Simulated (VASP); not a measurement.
# Ta3Ru (Fm-3m) in VASP: notebook

Ta3Ru is run at these levels: PBEsol; tasks: single point.

Program: VASP 6.6.1. These are calculated values, not measurements. Logs are shortened: lines on timing, memory, paths and dates and some standing lists are left out, and cuts for length are marked.

## (1) The cell of the first run

Symmetry: Fm-3m, No. 225, cubic system. Conventional cell: a = 6.312 Å, b = 6.312 Å, c = 6.312 Å, α = 90.00°, β = 90.00°, γ = 90.00°. Ta (site symmetry -43m) has 10 Ta at 2.73 to 3.16 Å and 4 Ru at 2.73 Å within 3.6 Å. Ta (site symmetry m-3m) has 8 Ta at 2.73 Å and 6 Ru at 3.16 Å within 3.6 Å. Ru (site symmetry m-3m) has 14 Ta at 2.73 to 3.16 Å within 3.6 Å.

## (2) Single point, PBEsol

Contents of INCAR:

```
SYSTEM = Ta3Ru
  PREC = Accurate
  ENCUT = 520
  EDIFF = 1E-6
  ISMEAR = 0
  SIGMA = 0.1
  LREAL = .FALSE.
  LASPH = .TRUE.
  NELM = 80
  ALGO = Fast
  ISIF = 2
  LWAVE = .FALSE.
  LCHARG = .FALSE.
  GGA = PS
  NBANDS = 32
```

Contents of KPOINTS:

```
regular mesh
0
G
  12 12 12
  0 0 0
```

Contents of POSCAR:

```
Ta3Ru
1.0
    0.0000000000      3.1559238043      3.1559238043
    3.1559238043      0.0000000000      3.1559238043
    3.1559238043      3.1559238043      0.0000000000
Ta Ru
3 1
Direct
    0.2500000000      0.2500000000      0.2500000000
    0.7500000000      0.7500000000      0.7500000000
    0.5000000000      0.5000000000      0.5000000000
    0.0000000000      0.0000000000      0.0000000000
```

Potentials or basis: VASP PAW PBE potentials, release 64 (Ta_pv, Ru_pv).

The run is started by

```console
$ cat potpaw_PBE.64/Ta_pv/POTCAR potpaw_PBE.64/Ru_pv/POTCAR > POTCAR
$ mpirun -np 1 vasp_std > vasp.out
```

OUTCAR:

```text
SYSTEM = Ta3Ru
   PREC = Accurate
   ENCUT = 520
   EDIFF = 1E-6
   ISMEAR = 0
   LREAL = .FALSE.
   LASPH = .TRUE.
   NELM = 80
   ISIF = 2
   GGA = PS

 ion  position               nearest neighbor table
   1  0.250  0.250  0.250-   4 2.73   4 2.73   4 2.73   3 2.73   3 2.73   3 2.73   4 2.73   3 2.73
                             2 3.16   2 3.16   2 3.16   2 3.16   2 3.16   2 3.16
   2  0.750  0.750  0.750-   3 2.73   3 2.73   3 2.73   4 2.73   4 2.73   4 2.73   4 2.73   3 2.73
                             1 3.16   1 3.16   1 3.16   1 3.16   1 3.16   1 3.16
   3  0.500  0.500  0.500-   1 2.73   1 2.73   1 2.73   2 2.73   2 2.73   2 2.73   2 2.73   1 2.73
                             4 3.16   4 3.16   4 3.16   4 3.16   4 3.16   4 3.16
   4  0.000  0.000  0.000-   2 2.73   2 2.73   2 2.73   1 2.73   1 2.73   1 2.73   2 2.73   1 2.73
                             3 3.16   3 3.16   3 3.16   3 3.16   3 3.16   3 3.16

  LATTYP: Found a face centered cubic cell.
 ALAT       =     6.3118476086

  Lattice vectors:

 A1 = (   0.0000000000,   3.1559238043,   3.1559238043)
 A2 = (   3.1559238043,   0.0000000000,   3.1559238043)
 A3 = (   3.1559238043,   3.1559238043,   0.0000000000)

Analysis of symmetry for initial positions (statically):
=====================================================================
 Subroutine PRICEL returns:
 Original cell was already a primitive cell.

 Routine SETGRP: Setting up the symmetry group for a
 face centered cubic supercell.

 Subroutine GETGRP returns: Found 48 space group operations
 (whereof 48 operations were pure point group operations)
 out of a pool of 48 trial point group operations.

The static configuration has the point symmetry O_h .

Analysis of symmetry for dynamics (positions and initial velocities):
=====================================================================
 Subroutine PRICEL returns:
 Original cell was already a primitive cell.

 Routine SETGRP: Setting up the symmetry group for a
 face centered cubic supercell.

 Subroutine GETGRP returns: Found 48 space group operations
 (whereof 48 operations were pure point group operations)
 out of a pool of 48 trial point group operations.

The dynamic configuration has the point symmetry O_h .

 Subroutine INISYM returns: Found 48 space group operations
 (whereof 48 operations are pure point group operations),
 and found     1 'primitive' translations

----------------------------------------------------------------------------------------

                                     Primitive cell

  volume of cell :      62.8651

  direct lattice vectors                    reciprocal lattice vectors
     0.000000000  3.155923804  3.155923804    -0.158432215  0.158432215  0.158432215
     3.155923804  0.000000000  3.155923804     0.158432215 -0.158432215  0.158432215
     3.155923804  3.155923804  0.000000000     0.158432215  0.158432215 -0.158432215

  length of vectors
     4.463150246  4.463150246  4.463150246     0.274412647  0.274412647  0.274412647

  position of ions in fractional coordinates (direct lattice)
     0.250000000  0.250000000  0.250000000
     0.750000000  0.750000000  0.750000000
     0.500000000  0.500000000  0.500000000
     0.000000000  0.000000000  0.000000000

  ion indices of the primitive-cell ions
   primitive index   ion index
                 1           1
                 2           2
                 3           3
                 4           4

----------------------------------------------------------------------------------------

 KPOINTS: regular mesh

Automatic generation of k-mesh.
 Grid dimensions read from file:
 generate k-points for:   12   12   12

 Generating k-lattice:

  Cartesian coordinates                     Fractional coordinates (reciprocal lattice)
    -0.013202685  0.013202685  0.013202685     0.083333333  0.000000000  0.000000000
     0.013202685 -0.013202685  0.013202685     0.000000000  0.083333333  0.000000000
     0.013202685  0.013202685 -0.013202685     0.000000000  0.000000000  0.083333333

  Length of vectors
     0.022867721  0.022867721  0.022867721

  Shift w.r.t. Gamma in fractional coordinates (k-lattice)
     0.000000000  0.000000000  0.000000000

 Subroutine IBZKPT returns following result:
 ===========================================

 Found     72 irreducible k-points:

 Following reciprocal coordinates:
            Coordinates               Weight
  0.000000  0.000000  0.000000      1.000000
  0.083333  0.000000  0.000000      8.000000
  0.166667  0.000000  0.000000      8.000000
  0.250000  0.000000  0.000000      8.000000
  0.333333  0.000000  0.000000      8.000000
  0.416667  0.000000  0.000000      8.000000
[... 16 lines left out ...]
  0.500000  0.166667  0.000000     24.000000
 -0.416667  0.166667  0.000000     24.000000
 [... further k-points ...]
   k-points           NKPTS =     72   k-points in BZ     NKDIM =     72   number of bands    NBANDS=     32
   number of dos      NEDOS =    301   number of ions     NIONS =      4
   total plane-waves  NPLWV =  46656
   dimension x,y,z NGX =    36 NGY =   36 NGZ =   36
   dimension x,y,z NGXF=    72 NGYF=   72 NGZF=   72
   ions per type =               3   1
   NGX,Y,Z   is equivalent  to a cutoff of  13.41, 13.41, 13.41 a.u.
   NGXF,Y,Z  is equivalent  to a cutoff of  26.82, 26.82, 26.82 a.u.
 SYSTEM =  Ta3Ru
   PREC   = accura    normal or accurate (medium, high low for compatibility)
   ISTART =      0    job   : 0-new  1-cont  2-samecut
   ICHARG =      2    charge: 1-file 2-atom 10-const
   ISPIN  =      1    spin polarized calculation?
   LNONCOLLINEAR =      F non collinear calculations
   LSORBIT =      F    spin-orbit coupling
   LASPH  =      T    aspherical Exc in radial PAW
   ENCUT  =  520.0 eV  38.22 Ry    6.18 a.u.   8.30  8.30  8.30*2*pi/ulx,y,z
   NELM   =     80;   NELMIN=  2; NELMDL= -5     # of ELM steps
   EDIFF  = 0.1E-05   stopping-criterion for ELM
   LREAL  =      F    real-space projection
   EDIFFG = 0.1E-04   stopping-criterion for IOM
   NSW    =      0    number of steps for IOM
   IBRION =     -1    ionic relax: 0-MD 1-quasi-New 2-CG
   NFREE  =      0    steps in history (QN), initial steepest desc. (CG)
   ISIF   =      2    stress and relaxation
   ISYM   =      2    0-nonsym 1-usesym 2-fastsym
   POTIM  = 0.5000    time-step for ionic-motion
   TEBEG  =    0.0;   TEEND  =   0.0 temperature during run
   PSTRESS=    0.0 pullay stress
   NELECT =      47.0000    total number of electrons
   NUPDOWN=      -1.0000    fix difference up-down
   EMIN   =  10.00;   EMAX   =-10.00  energy-range for DOS
   EFERMI =   0.00;   METHOD = LEGACY
   ISMEAR =     0;   SIGMA  =   0.10  broadening in eV -4-tet -1-fermi 0-gaus
   EFERMI_NEDOS =   21; number of points for ismear=-14 and -15
   IALGO  =     68    algorithm
   IMIX   =      4    mixing-type and parameters
     AMIX     =   0.40;   BMIX     =  1.00
     AMIX_MAG =   1.60;   BMIX_MAG =  1.00
  volume/ion in A,a.u.               =      15.72       106.06
  Fermi-wavevector in a.u.,A,eV,Ry     =   1.485836  2.807823 30.037708  2.207709
  Thomas-Fermi vector in A             =   2.599198
   LORBIT       =      0    0 simple, 1 ext, 2 COOP (PROOUT), +10 PAW based schemes
   GGA     = PS    functional components
   LHFCALC =     F    Hartree Fock is set to
   AEXX    =    0.0000 exact exchange contribution
   IVDW    =     0    specifies the selected vdW correction
   LEPSILON=     F    determine dielectric tensor
   LRPA    =     F    only Hartree local field effects (RPA)
 non-spin polarized calculation
 RMM-DIIS sequential band-by-band and
 Gauss-broadening in eV      SIGMA  =   0.10
  energy-cutoff  :      520.00
  volume of cell :       62.87
 maximum number of plane-waves:      1717
 NGX is ok and might be reduce to    36
   NGX = 17   NGY = 17   NGZ = 17

 number of electron      47.0000001 magnetization

 Free energy of the ion-electron system (eV)
  ---------------------------------------------------
  ext. energy  EPLUGINS =         0.00000000
  ---------------------------------------------------
  free energy    TOTEN  =       -48.61058124 eV

  energy without entropy =      -48.60344990  energy(sigma->0) =      -48.60701557

 E-fermi :   7.7508     XC(G=0): -13.4412

 val. band max:        7.7354696814   @ k =   0.5000   0.4167   0.0000
 cond. band min:       7.7599772995   @ k =   0.1667   0.0833   0.0000
 fundamental gap:      0.0245076181
 Fermi energy:         7.7508432162

 k-point     1 :       0.0000    0.0000    0.0000
  band No.  band energies     occupation
      1     -35.0482      2.00000
      2     -35.0482      2.00000
      3     -35.0482      2.00000
      4     -26.3152      2.00000
      5     -26.3152      2.00000
      6     -26.3152      2.00000
[... 24 lines left out ...]
     31      13.5985      0.00000
     32      13.5985      0.00000

 k-point     2 :       0.0833    0.0000    0.0000
  band No.  band energies     occupation
      1     -35.0484      2.00000
      2     -35.0484      2.00000
      3     -35.0482      2.00000
      4     -26.3876      2.00000
      5     -26.3514      2.00000
      6     -26.3514      2.00000
[... 24 lines left out ...]
     31      12.8966      0.00000
     32      13.5820      0.00000

 k-point     3 :       0.1667    0.0000    0.0000
  band No.  band energies     occupation
      1     -35.0488      2.00000
      2     -35.0488      2.00000
      3     -35.0481      2.00000
      4     -26.4393      2.00000
      5     -26.3949      2.00000
      6     -26.3949      2.00000
[... 24 lines left out ...]
     31      12.5224      0.00000
     32      13.4441      0.00000

 k-point     4 :       0.2500    0.0000    0.0000
  band No.  band energies     occupation
      1     -35.0495      2.00000
      2     -35.0495      2.00000
      3     -35.0480      2.00000
      4     -26.4557      2.00000
      5     -26.4337      2.00000
      6     -26.4337      2.00000
[... 654 lines left out ...]
     31      12.4866      0.00000
     32      12.8385      0.00000

 k-point    23 :       0.5000    0.1667    0.0000
  band No.  band energies     occupation
      1     -35.0517      2.00000
      2     -35.0506      2.00000
      3     -35.0476      2.00000
      4     -26.5469      2.00000
      5     -26.5265      2.00000
      6     -26.4019      2.00000
[... 24 lines left out ...]
     31      12.3712      0.00000
     32      12.5795      0.00000

 k-point    24 :      -0.4167    0.1667    0.0000
  band No.  band energies     occupation
      1     -35.0514      2.00000
      2     -35.0503      2.00000
      3     -35.0482      2.00000
      4     -26.5307      2.00000
      5     -26.5237      2.00000
      6     -26.4074      2.00000
[... 24 lines left out ...]
     31      12.0612      0.00000
     32      12.5475      0.00000

 [... further k-points ...]

------------------------ aborting loop because EDIFF is reached ----------------------------------------

  FORCE on cell =-STRESS in cart. coord.  units (eV):
  Direction    XX          YY          ZZ          XY          YZ          ZX
  --------------------------------------------------------------------------------------
  -------------------------------------------------------------------------------------
  Total        4.0372653      4.0372653      4.0372653     -0.0000000      0.0000000     -0.0000000
  in kB      102.8935967    102.8935967    102.8935967     -0.0000000      0.0000000     -0.0000000
  external PRESSURE =     102.8935967 kB  Pullay stress =       0.0000000 kB

 VOLUME and BASIS-vectors are now :
 -----------------------------------------------------------------------------
  energy-cutoff  :      520.00
  volume of cell :       62.87
      direct lattice vectors                 reciprocal lattice vectors
     0.000000000  3.155923804  3.155923804    -0.158432215  0.158432215  0.158432215
     3.155923804  0.000000000  3.155923804     0.158432215 -0.158432215  0.158432215
     3.155923804  3.155923804  0.000000000     0.158432215  0.158432215 -0.158432215

 POSITION                                       TOTAL-FORCE (eV/Angst)
 -----------------------------------------------------------------------------------
      1.57796      1.57796      1.57796         0.000000      0.000000      0.000000
      4.73389      4.73389      4.73389        -0.000000     -0.000000     -0.000000
      3.15592      3.15592      3.15592        -0.000000     -0.000000      0.000000
      0.00000      0.00000      0.00000        -0.000000     -0.000000      0.000000
 -----------------------------------------------------------------------------------
    total drift:                                0.000000      0.000000      0.000000

  FREE ENERGIE OF THE ION-ELECTRON SYSTEM (eV)
  ---------------------------------------------------
  free  energy   TOTEN  =       -48.6105812410 eV

  energy  without entropy=      -48.6034499022  energy(sigma->0) =      -48.60701557
```

Wall time 4.2 min (1 thread of Intel Xeon 8259CL, shared host); peak memory 0.29 GiB.

Results:

```
Free energy            : -48.6106 eV
Pressure               : 10.3 GPa
Band gap on the k mesh : zero (an odd number of electrons rules out a gap without spin polarisation)
```

Levels at points of the mesh, in eV from the Fermi level:
```tsv
k point	band 22	band 23	band 24	band 25	band 26	band 27
(0.00, 0.00, 0.00)	-0.20	-0.20	-0.20	1.06	1.06	4.82
(0.50, 0.00, 0.00)	-2.03	-1.61	-1.61	1.81	1.81	2.84
(0.50, 0.50, 0.00)	-0.25	0.42	0.82	0.82	0.98	1.79
```

Caveat: the cell stands under pressure; the PAW data sets were made with another functional, which shifts forces and pressure a little; spin-orbit coupling is left out, which moves the levels of the heavy elements.

## (3) Single point, PBEsol

This run uses another cell than the first one, of 16.00 Å³/atom.

Contents of INCAR:

```
PREC     = Accurate       # precision mode
ENCUT    = 520            # plane-wave cutoff, eV
EDIFF    = 1E-7           # SCF threshold, eV
ISMEAR   = 0              # smearing method
SIGMA    = 0.1            # smearing width, eV
LREAL    = F              # projectors in reciprocal space
LASPH    = T              # aspherical terms in the spheres
NELM     = 80             # most SCF steps
ALGO     = Fast           # electronic algorithm
ISIF     = 2              # what is computed and relaxed
LWAVE    = F              # write WAVECAR
LCHARG   = F              # write CHGCAR
GGA      = PS             # functional
NBANDS   = 32             # bands
```

Contents of KPOINTS:

```
Automatic mesh
0
Gamma
  12 12 12
```

Contents of POSCAR:

```
Ta3Ru
1.0
    0.0000000000      3.1749559870      3.1749559870
    3.1749559870      0.0000000000      3.1749559870
    3.1749559870      3.1749559870      0.0000000000
Ta Ru
3 1
Direct
    0.2500000000      0.2500000000      0.2500000000
    0.7500000000      0.7500000000      0.7500000000
    0.5000000000      0.5000000000      0.5000000000
    0.0000000000      0.0000000000      0.0000000000
```

Potentials or basis: VASP PAW PBE potentials, release 64 (Ta_pv, Ru_pv).

The run is started by

```console
$ cat potpaw_PBE.64/Ta_pv/POTCAR potpaw_PBE.64/Ru_pv/POTCAR > POTCAR
$ mpirun -np 1 vasp_std > vasp.out
```

It took 5.3 min on 1 thread of Intel Xeon 8259CL, shared host; peak memory 0.29 GiB.

Results (log left out):

| Quantity | Value |
| --- | --- |
| Free energy | -48.6666 eV |
| Pressure | 5.3 GPa |
| Band gap on the k mesh | zero (an odd number of electrons rules out a gap without spin polarisation) |

Levels at points of the mesh, in eV from the Fermi level:
| k point | band 22 | band 23 | band 24 | band 25 | band 26 | band 27 |
| --- | --- | --- | --- | --- | --- | --- |
| (0.00, 0.00, 0.00) | -0.18 | -0.18 | -0.18 | 1.03 | 1.03 | 4.74 |
| (0.50, 0.00, 0.00) | -1.98 | -1.56 | -1.56 | 1.77 | 1.77 | 2.78 |
| (0.50, 0.50, 0.00) | -0.24 | 0.42 | 0.81 | 0.81 | 0.93 | 1.70 |

Caveat: the cell stands under pressure; the PAW data sets were made with another functional, which shifts forces and pressure a little; spin-orbit coupling is left out, which moves the levels of the heavy elements.

The gap in the log of VASP goes by the Fermi energy; the results here count the filled bands.